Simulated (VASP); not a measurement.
# HfSiO4 (Hafnon): the relaxed cell at several levels

How close do the usual functionals, with and without dispersion, come to the cell of HfSiO4 (Hafnon)? The levels: LDA, PBE, r2SCAN, PBE + D3(BJ), r2SCAN + rVV10, rev-vdW-DF2, BLYP + D3(BJ) and r2SCAN + D4. The start is a cell from a database of measured crystal structures.

Main program and level: VASP 6.6.1; LDA; plane waves and PAW (Hf_pv, Si, O), in the first sound run; inputs show where later runs differ.

**Measured values to reproduce.**

For HfSiO4, zircon-type tetragonal (literature hafnon), “The physical and mechanical properties of hafnium orthosilicate: experiments and first-principles calculations” (2020, arxiv:2003.07546) quotes earlier work: lattice constant a (a of conventional tetragonal cell) 6.5725 Å; lattice constant c (c of conventional tetragonal cell) 5.9632 Å.

## (1) Starting point

Before any relaxation, the start is as follows. It takes space group I4_1/amd (No. 141, tetragonal). Conventional cell: a = 6.572 Å, b = 6.572 Å, c = 5.963 Å, α = 90.00°, β = 90.00°, γ = 90.00°. Nearest to Hf lie 8 O at 2.11 to 2.26 Å. Nearest to Si lie 4 O at 1.62 Å. Nearest to O lie 1 Si at 1.62 Å and 2 Hf at 2.11 to 2.26 Å. Farther neighbours and most contacts between anions are not listed.

As a file:

```cif
data_structure
_symmetry_space_group_name_H-M 'I4_1/amd:1'
_symmetry_Int_Tables_number 141
_cell_length_a 6.5725
_cell_length_b 6.5725
_cell_length_c 5.9632
_cell_angle_alpha 90.000
_cell_angle_beta 90.000
_cell_angle_gamma 90.000
_cell_volume 257.60
loop_
_atom_site_label
_atom_site_type_symbol
_atom_site_symmetry_multiplicity
_atom_site_Wyckoff_symbol
_atom_site_fract_x
_atom_site_fract_y
_atom_site_fract_z
_atom_site_occupancy
Hf1 Hf 4 a 0.00000 0.50000 0.25000 1
Si1 Si 4 b 0.50000 0.00000 0.25000 1
O1 O 16 h 0.50000 0.31550 0.81980 1
```

## (2) Relaxation with LDA

The start need not lie at this functional's minimum. ISIF = 3 frees volume, shape and positions, and EDIFFG sets the threshold on forces and stress at which the search stops. LDA, the lowest rung, knows the local density alone.

INCAR

```
SYSTEM = HfSiO4
PREC = Accurate
ENCUT = 560
EDIFF = 1E-06
NELM = 100
ISMEAR = -1
SIGMA = 0.05
LREAL = .FALSE.
ALGO = Normal
GGA = CA
NBANDS = 50
LASPH = .TRUE.
LORBIT = 11
LWAVE = .FALSE.
LCHARG = .FALSE.
KPAR = 8
IBRION = 2
NSW = 60
ISIF = 3
EDIFFG = -0.01
```

POSCAR

```
HfSiO4
1.0
   -3.2862500000      3.2862500000      2.9816000000
    3.2862500000     -3.2862500000      2.9816000000
    3.2862500000      3.2862500000     -2.9816000000
Hf Si O
2 2 8
Direct
    0.7500000000      0.2500000000      0.5000000000
    0.0000000000      0.0000000000      0.0000000000
    0.2500000000      0.7500000000      0.5000000000
    0.5000000000      0.5000000000      0.0000000000
    0.1353000000      0.3198000000      0.8155000000
    0.0698000000      0.7543000000      0.6845000000
    0.5043000000      0.3198000000      0.1845000000
    0.0698000000      0.3853000000      0.3155000000
    0.6147000000      0.9302000000      0.6845000000
    0.6802000000      0.8647000000      0.1845000000
    0.2457000000      0.9302000000      0.3155000000
    0.6802000000      0.4957000000      0.8155000000
```

KPOINTS

```
Automatic mesh
0
Gamma
5 5 5
0 0 0
```

PAW data sets: Hf_pv, Si and O (PBE family, release 64).

Run with:

```console
> mpirun -np 8 vasp_std
```

Log:

```text
[banner, memory and clock lines left out]
running    8 mpi-ranks, on    1 nodes
 distrk:  each k-point on    1 cores,    8 groups
 distr:  one band on    1 cores,    1 groups

 POSCAR found type information on POSCAR HfSiO
 POSCAR found :  3 types and      12 ions
|                                                                             |
|           W    W    AA    RRRRR   N    N  II  N    N   GGGG   !!!           |
|           W    W   A  A   R    R  NN   N  II  NN   N  G    G  !!!           |
|           W    W  A    A  R    R  N N  N  II  N N  N  G       !!!           |
|           W WW W  AAAAAA  RRRRR   N  N N  II  N  N N  G  GGG   !            |
|           WW  WW  A    A  R   R   N   NN  II  N   NN  G    G                |
|           W    W  A    A  R    R  N    N  II  N    N   GGGG   !!!           |
|                                                                             |
|     For optimal performance we recommend to set                             |
|       NCORE = 2 up to number-of-cores-per-socket                            |
|     NCORE specifies how many cores store one orbital (NPAR=cpu/NCORE).      |
|     This setting can greatly improve the performance of VASP for DFT.       |
|     The default, NCORE=1 might be grossly inefficient on modern             |
|     multi-core architectures or massively parallel machines. Do your        |
|     Unfortunately you need to use the default for GW and RPA                |
|     calculations (for HF NCORE is supported but not extensively tested      |
|     yet).                                                                   |
|                                                                             |

|                                                                             |
|               ----> ADVICE to this user running VASP <----                  |
|                                                                             |
|     You enforced a specific xc type in the INCAR file but a different       |
|     [... a line on the potential file left out ...]
|     I HOPE YOU KNOW WHAT YOU ARE DOING!                                     |
|                                                                             |

 LDA part: xc-table for (Slater(with rela. corr.)+CA(PZ))
 , standard interpolation
 POSCAR, INCAR and KPOINTS ok, starting setup
 FFT: planning ... GRIDC
 FFT: planning ... GRID_SOFT
 FFT: planning ... GRID
 WAVECAR not read
 entering main loop
       N       E                     dE             d eps       ncg     rms          rms(c)
DAV:   1     0.461172347956E+03    0.46117E+03   -0.44016E+04  1800   0.157E+03
DAV:   2    -0.104374226915E+03   -0.56555E+03   -0.54743E+03  2174   0.377E+02
DAV:   3    -0.134578541816E+03   -0.30204E+02   -0.30047E+02  2182   0.831E+01
DAV:   4    -0.134967366536E+03   -0.38882E+00   -0.38827E+00  2344   0.103E+01
DAV:   5    -0.134972281228E+03   -0.49147E-02   -0.49126E-02  2256   0.108E+00    0.730E+01
DAV:   6    -0.119437919983E+03    0.15534E+02   -0.62874E+01  2024   0.356E+01    0.598E+01
DAV:   7    -0.119138715835E+03    0.29920E+00   -0.31364E+00  2288   0.842E+00    0.399E+01
DAV:   8    -0.119055466943E+03    0.83249E-01   -0.50118E-01  2194   0.417E+00    0.103E+01
DAV:   9    -0.119010648522E+03    0.44818E-01   -0.16466E-01  2056   0.212E+00    0.282E+00
DAV:  10    -0.119010002892E+03    0.64563E-03   -0.88439E-03  2280   0.489E-01    0.438E-01
DAV:  11    -0.119009852350E+03    0.15054E-03   -0.11786E-03  2144   0.168E-01    0.446E-01
DAV:  12    -0.119009846628E+03    0.57212E-05   -0.11525E-04  2152   0.508E-02    0.165E-01
DAV:  13    -0.119009849805E+03   -0.31768E-05   -0.95662E-06  2352   0.157E-02    0.406E-02
DAV:  14    -0.119009849510E+03    0.29554E-06   -0.56971E-07  1336   0.424E-03
   1 F= -.11900985E+03 E0= -.11900985E+03  d E =-.119010E+03
 curvature:   0.00 expect dE= 0.000E+00 dE for cont linesearch  0.000E+00
 trial: gam= 0.00000 g(F)=  0.163E+00 g(S)=  0.190E+00 ort = 0.000E+00 (trialstep = 0.100E+01)
 search vector abs. value=  0.354E+00
 bond charge predicted
       N       E                     dE             d eps       ncg     rms          rms(c)
DAV:   1    -0.119973719048E+03   -0.96387E+00   -0.68564E+01  1972   0.437E+01    0.200E+01
DAV:   2    -0.119123896119E+03    0.84982E+00   -0.45889E+00  2192   0.102E+01    0.660E+00
DAV:   3    -0.119022310295E+03    0.10159E+00   -0.16489E-01  2052   0.235E+00    0.279E+00
DAV:   4    -0.119007320796E+03    0.14989E-01   -0.79730E-02  2116   0.144E+00    0.188E+00
DAV:   5    -0.119008751773E+03   -0.14310E-02   -0.82820E-03  2268   0.417E-01    0.270E+00
DAV:   6    -0.119007323631E+03    0.14281E-02   -0.67091E-03  2010   0.423E-01    0.106E+00
DAV:   7    -0.119007063405E+03    0.26023E-03   -0.13159E-03  2032   0.176E-01    0.666E-01
DAV:   8    -0.119006952225E+03    0.11118E-03   -0.13433E-04  2270   0.496E-02    0.476E-01
DAV:   9    -0.119006912162E+03    0.40064E-04   -0.29937E-05  2276   0.233E-02    0.361E-01
DAV:  10    -0.119006871532E+03    0.40629E-04   -0.98073E-05  2090   0.415E-02    0.971E-02
DAV:  11    -0.119006870821E+03    0.71144E-06   -0.65299E-06  1948   0.127E-02
   2 F= -.11900687E+03 E0= -.11900687E+03  d E =0.297869E-02
[...]
3 F= -.11910064E+03 E0= -.11910064E+03  d E =-.907911E-01
[...]
4 F= -.11910064E+03 E0= -.11910064E+03  d E =-.907873E-01
[...]
5 F= -.11910214E+03 E0= -.11910214E+03  d E =-.149831E-02
[...]
6 F= -.11910219E+03 E0= -.11910219E+03  d E =-.155154E-02
[...]
7 F= -.11910216E+03 E0= -.11910216E+03  d E =0.243652E-04
[...]
8 F= -.11910236E+03 E0= -.11910236E+03  d E =-.170265E-03
 curvature:  -0.28 expect dE=-0.467E-04 dE for cont linesearch -0.946E-09
 trial: gam= 0.21584 g(F)=  0.621E-04 g(S)=  0.106E-03 ort =-0.175E-05 (trialstep = 0.849E+00)
 search vector abs. value=  0.210E-03
 bond charge predicted
       N       E                     dE             d eps       ncg     rms          rms(c)
DAV:   1    -0.119102530055E+03   -0.17094E-03   -0.32875E-02  1808   0.920E-01    0.163E-01
DAV:   2    -0.119102493673E+03    0.36382E-04   -0.72425E-04  2156   0.136E-01    0.865E-02
DAV:   3    -0.119102449719E+03    0.43954E-04   -0.51268E-05  2258   0.432E-02    0.243E-02
DAV:   4    -0.119102447403E+03    0.23158E-05   -0.16639E-05  2174   0.209E-02    0.484E-03
DAV:   5    -0.119102447307E+03    0.95876E-07   -0.10265E-06  1118   0.535E-03
   9 F= -.11910245E+03 E0= -.11910245E+03  d E =-.887419E-04
 trial-energy change:   -0.000089  1 .order   -0.000088   -0.000143   -0.000033
 step:   1.1073(harm=  1.1073)  dis= 0.00073  next Energy=  -119.102452 (dE=-0.931E-04)
 reached required accuracy - stopping structural energy minimisation
```

Wall time 3.8 min (8 MPI ranks of AMD EPYC 7R43, shared host); peak memory 2.9 GiB; 30 min of CPU time.

The logs omit lines about the potential files and the build; timing stands in the text.

From OUTCAR (step 2):

```text
ion  position               nearest neighbor table
   1  0.750  0.250  0.500-   5 2.11   7 2.11  10 2.11  12 2.11   9 2.26   6 2.26   8 2.26  11 2.26
                             3 2.98   3 2.98   2 3.61   2 3.61   2 3.61   2 3.61
   2  0.000  0.000  0.000-   6 2.11   8 2.11   9 2.11  11 2.11   7 2.26  10 2.26   5 2.26  12 2.26
                             4 2.98   4 2.98   1 3.61   1 3.61   1 3.61   1 3.61
   3  0.250  0.750  0.500-   6 1.62   8 1.62   9 1.62  11 1.62   1 2.98   1 2.98
   4  0.500  0.500  0.000-   5 1.62   7 1.62  10 1.62  12 1.62   2 2.98   2 2.98
   5  0.135  0.320  0.816-   4 1.62   1 2.11   2 2.26
   6  0.070  0.754  0.684-   3 1.62   2 2.11   1 2.26
   7  0.504  0.320  0.184-   4 1.62   1 2.11   2 2.26
   8  0.070  0.385  0.316-   3 1.62   2 2.11   1 2.26
   9  0.615  0.930  0.684-   3 1.62   2 2.11   1 2.26
  10  0.680  0.865  0.184-   4 1.62   1 2.11   2 2.26
  11  0.246  0.930  0.316-   3 1.62   2 2.11   1 2.26
  12  0.680  0.496  0.816-   4 1.62   1 2.11   2 2.26

  LATTYP: Found a body centered tetragonal cell.
 ALAT       =     6.5725000000
 C/A-ratio  =     0.9072955496

 Subroutine GETGRP returns: Found 16 space group operations
 (whereof  8 operations were pure point group operations)

The static configuration has the point symmetry D_2d.
 The point group associated with its full space group is D_4h.

 Found     18 irreducible k-points:

   k-points           NKPTS =     18   k-points in BZ     NKDIM =     18   number of bands    NBANDS=     50

   dimension x,y,z NGX =    48 NGY =   48 NGZ =   48
   dimension x,y,z NGXF=    96 NGYF=   96 NGZF=   96

   ENCUT  =  560.0 eV  41.16 Ry    6.42 a.u.  10.65 10.65 10.65*2*pi/ulx,y,z

   NELECT =      76.0000    total number of electrons

 k-points in reciprocal lattice and weights: Automatic mesh
   0.00000000  0.00000000  0.00000000       0.008
   0.20000000 -0.00000000  0.00000000       0.064
   0.40000000 -0.00000000  0.00000000       0.064
   0.20000000  0.20000000  0.00000000       0.064
   0.40000000  0.20000000  0.00000000       0.128
  -0.40000000  0.20000000 -0.00000000       0.128
  -0.20000000  0.20000000  0.00000000       0.032
   0.40000000  0.40000000  0.00000000       0.064
  -0.40000000  0.40000000  0.00000000       0.032
[...]
-0.40000000  0.40000000  0.40000000       0.032
  -0.40000000 -0.40000000  0.40000000       0.016

 average (electrostatic) potential at core
       1 -36.9264       2 -36.9264       3 -83.7981       4 -83.7981       5 -70.0087
       6 -70.0087       7 -70.0087       8 -70.0087       9 -70.0087      10 -70.0087
      11 -70.0087      12 -70.0087

 E-fermi :   4.1837

 k-point     1 :       0.0000    0.0000    0.0000
  band No.  band energies     occupation
    ...
     34       2.5420      2.00000
     35       2.5890      2.00000
     36       2.6247      2.00000
     37       2.6247      2.00000
     38       3.1622      2.00000
     39       9.0322      0.00000
     40       9.3234      0.00000
     41       9.3818      0.00000
     42       9.5037      0.00000
     43       9.5037      0.00000
    ...

 k-point     2 :       0.2000   -0.0000    0.0000
  band No.  band energies     occupation
    ...
     34       2.2745      2.00000
     35       2.4719      2.00000
     36       2.5949      2.00000
     37       2.7694      2.00000
     38       3.0819      2.00000
     39       8.9458      0.00000
     40       9.2395      0.00000
     41       9.4443      0.00000
     42       9.7076      0.00000
     43       9.9579      0.00000
    ...

 k-point     3 :       0.4000   -0.0000    0.0000
  band No.  band energies     occupation
    ...
     34       2.0576      2.00000
     35       2.2805      2.00000
     36       2.3327      2.00000
     37       2.8800      2.00000
     38       2.9923      2.00000
     39       8.8881      0.00000
     40       9.0986      0.00000
     41       9.7376      0.00000
     42      10.0278      0.00000
     43      10.3329      0.00000
    ...

  Total       -0.0077483     -0.0077483     -0.0634057      0.0000000      0.0000000      0.0000000
  in kB       -0.0987375     -0.0987375     -0.8079820      0.0000000      0.0000000      0.0000000
  external PRESSURE =      -0.3351523 kB  Pullay stress =       0.0000000 kB

  energy-cutoff  :      560.00
  volume of cell :      125.73
      direct lattice vectors                 reciprocal lattice vectors
    -3.256291651  3.256291651  2.964359713     0.000000000  0.153548900  0.168670488
     3.256291651 -3.256291651  2.964359713     0.153548900  0.000000000  0.168670488
     3.256291651  3.256291651 -2.964359713     0.153548900  0.153548900  0.000000000

 POSITION                                       TOTAL-FORCE (eV/Angst)
 -----------------------------------------------------------------------------------
      0.00000      3.25629      1.48218         0.000000     -0.000000      0.000000
      0.00000     -0.00000      0.00000        -0.000000     -0.000000      0.000000
      3.25629      0.00000      1.48218         0.000000     -0.000000      0.000000
      0.00000      0.00000      2.96436        -0.000000     -0.000000      0.000000
      3.25629      2.04791     -1.08384        -0.000000     -0.000510     -0.004688
      4.46467      0.00000      0.39834         0.000510     -0.000000     -0.004688
      0.00000      1.20838      1.88052        -0.000000      0.000510     -0.004688
      2.04791     -0.00000      0.39834        -0.000510     -0.000000     -0.004688
      3.25629      1.20838      2.56602         0.000000      0.000510      0.004688
      1.20838      0.00000      4.04820         0.000510      0.000000      0.004688
      3.25629     -1.20838      2.56602        -0.000000     -0.000510      0.004688
      2.04791      3.25629      1.08384        -0.000510     -0.000000      0.004688
 -----------------------------------------------------------------------------------
    total drift:                                0.000000      0.000000     -0.000000

  FREE ENERGIE OF THE ION-ELECTRON SYSTEM (eV)
  ---------------------------------------------------
  free  energy   TOTEN  =      -119.1024473074 eV

  energy  without entropy=     -119.1024473073  energy(sigma->0) =     -119.10244731

 reached required accuracy - stopping structural energy minimisation

 total charge
# of ion       s       p       d       tot
------------------------------------------
    1        0.302   6.671   1.472   8.445
    2        0.302   6.671   1.472   8.445
    3        0.671   1.031   0.000   1.702
    4        0.671   1.031   0.000   1.702
    5        1.543   3.607   0.000   5.150
    6        1.543   3.607   0.000   5.150
    7        1.543   3.607   0.000   5.150
    8        1.543   3.607   0.000   5.150
    9        1.543   3.607   0.000   5.150
   10        1.543   3.607   0.000   5.150
   11        1.543   3.607   0.000   5.150
   12        1.543   3.607   0.000   5.150
--------------------------------------------------
tot         14.286  44.262   2.944  61.492

[... 3 further parts left out ...]
```

CONTCAR:

```
HfSiO4
   1.00000000000000
    -3.2562916508557915    3.2562916508557915    2.9643597132777404
     3.2562916508557915   -3.2562916508557915    2.9643597132777404
     3.2562916508557915    3.2562916508557915   -2.9643597132777404
  Hf              Si              O
     2     2     8
Direct
     0.7500000000000000    0.2500000000000000    0.5000000000000000
     0.0000000000000000    0.0000000000000000    0.0000000000000000
     0.2500000000000000    0.7500000000000000    0.5000000000000000
     0.5000000000000000    0.5000000000000000    0.0000000000000000
     0.1316421969035603    0.3171879012160909    0.8144542956874694
     0.0671879012160909    0.7527336055286215    0.6855457043125306
     0.5027336055286215    0.3171879012160909    0.1855457043125306
     0.0671879012160909    0.3816421969035604    0.3144542956874694
     0.6183578030964396    0.9328120987839091    0.6855457043125306
     0.6828120987839091    0.8683578030964396    0.1855457043125306
     0.2472663944713785    0.9328120987839091    0.3144542956874694
     0.6828120987839091    0.4972663944713785    0.8144542956874694
```

The gap is read on the k-mesh alone, so it is an upper bound where the band edges lie off the mesh. Harder data sets than Hf_pv exist (the GW ones), and pressures, volumes and forces can shift noticeably with them. The PAW data sets were made with PBE, though LDA sets exist; this is a small mismatch. The run keeps the 16 symmetry operations of its start, so it cannot find a distortion of lower symmetry.

Step by step:

```csv
step,energy less that of the first step (eV),largest force (eV/Å),pressure (GPa),volume (Å³)
1,0.0000,0.6502,-4.94,128.80
2,0.0030,0.7358,5.53,122.73
3,-0.0908,0.0639,-0.06,125.72
4,-0.0908,0.0666,0.04,125.66
5,-0.0923,0.0270,0.21,125.59
6,-0.0923,0.0244,0.25,125.58
7,-0.0923,0.0362,-0.34,125.85
8,-0.0925,0.0127,-0.03,125.71
9,-0.0926,0.0047,-0.03,125.73
```

```csv
"conventional cell, symmetrised",before,after,change
a (Å),6.572,6.513,-0.9 %
b (Å),6.572,6.513,-0.9 %
c (Å),5.963,5.929,-0.6 %
volume (Å³/atom),10.73,10.48,-2.4 %
```

The atoms that moved most (Å, as changes of fractional coordinates times the final cell):

```csv
atom,dx,dy,dz,length
O8,-0.007,0.000,-0.015,0.017
O5,0.000,-0.007,-0.015,0.017
O10,0.007,0.000,0.015,0.017
O9,0.000,0.007,0.015,0.017
O12,-0.007,0.000,0.015,0.017
O6,0.007,0.000,-0.015,0.017
O11,0.000,-0.007,0.015,0.017
O7,0.000,0.007,-0.015,0.017
```

Final coordinates:

```
Hf Si O
1.0
    -3.25629    3.25629    2.96436
     3.25629   -3.25629    2.96436
     3.25629    3.25629   -2.96436
Hf Si O
2 2 8
Direct
  0.75000 0.25000 0.50000
  0.00000 0.00000 0.00000
  0.25000 0.75000 0.50000
  0.50000 0.50000 0.00000
  0.13164 0.31719 0.81445
  0.06719 0.75273 0.68555
  0.50273 0.31719 0.18555
  0.06719 0.38164 0.31445
  0.61836 0.93281 0.68555
  0.68281 0.86836 0.18555
  0.24727 0.93281 0.31445
  0.68281 0.49727 0.81445
```

Numbers from this step:

- electrons: 76
- bands: 50
- irreducible k-points: 18
- symmetry operations: 16
- free energy (TOTEN): -119.1024 eV
- Fermi energy: 4.184 eV
- pressure: -0.03352 GPa
- metallic: no
- valence top at k: 0, 0, 0
- conduction bottom at k: 0.2, 0.2, 0.2
- least direct gap at k: 0.2, 0.2, 0.2
- SCF cycles over all ionic steps: 69
- gap on the k-mesh: 5.428 eV
- least direct gap on the k-mesh: 5.826 eV

It ends with a largest force of 0.005 eV/Å and a pressure of -0.03 GPa. The volume lies -2.4 % from that of the database's start, which holds the thermal and zero-point expansion of its experiment. The conventional cell has a = 6.513 and c = 5.929 Å.

(Continued in part 2 of 4.)

[Lines on the potential files, build, host, timing and source positions are cut from VASP's logs without a mark.]

[Logs are printed without paths, hosts, clocks, repeated set-up lines and the standing remarks that a program may print on its own settings, such as how far it seeks lower states.]

[Hosts, paths, dates, database ids (printed as entryN), source tags and the programs' standing remarks are cut or masked in the printed files.]

[A measured line is paired with the nearest computed mode of its activity, which favours agreement.]

[In band tables of VASP the shares of atoms and orbitals are scaled to a sum of 1 inside the atoms' spheres.]
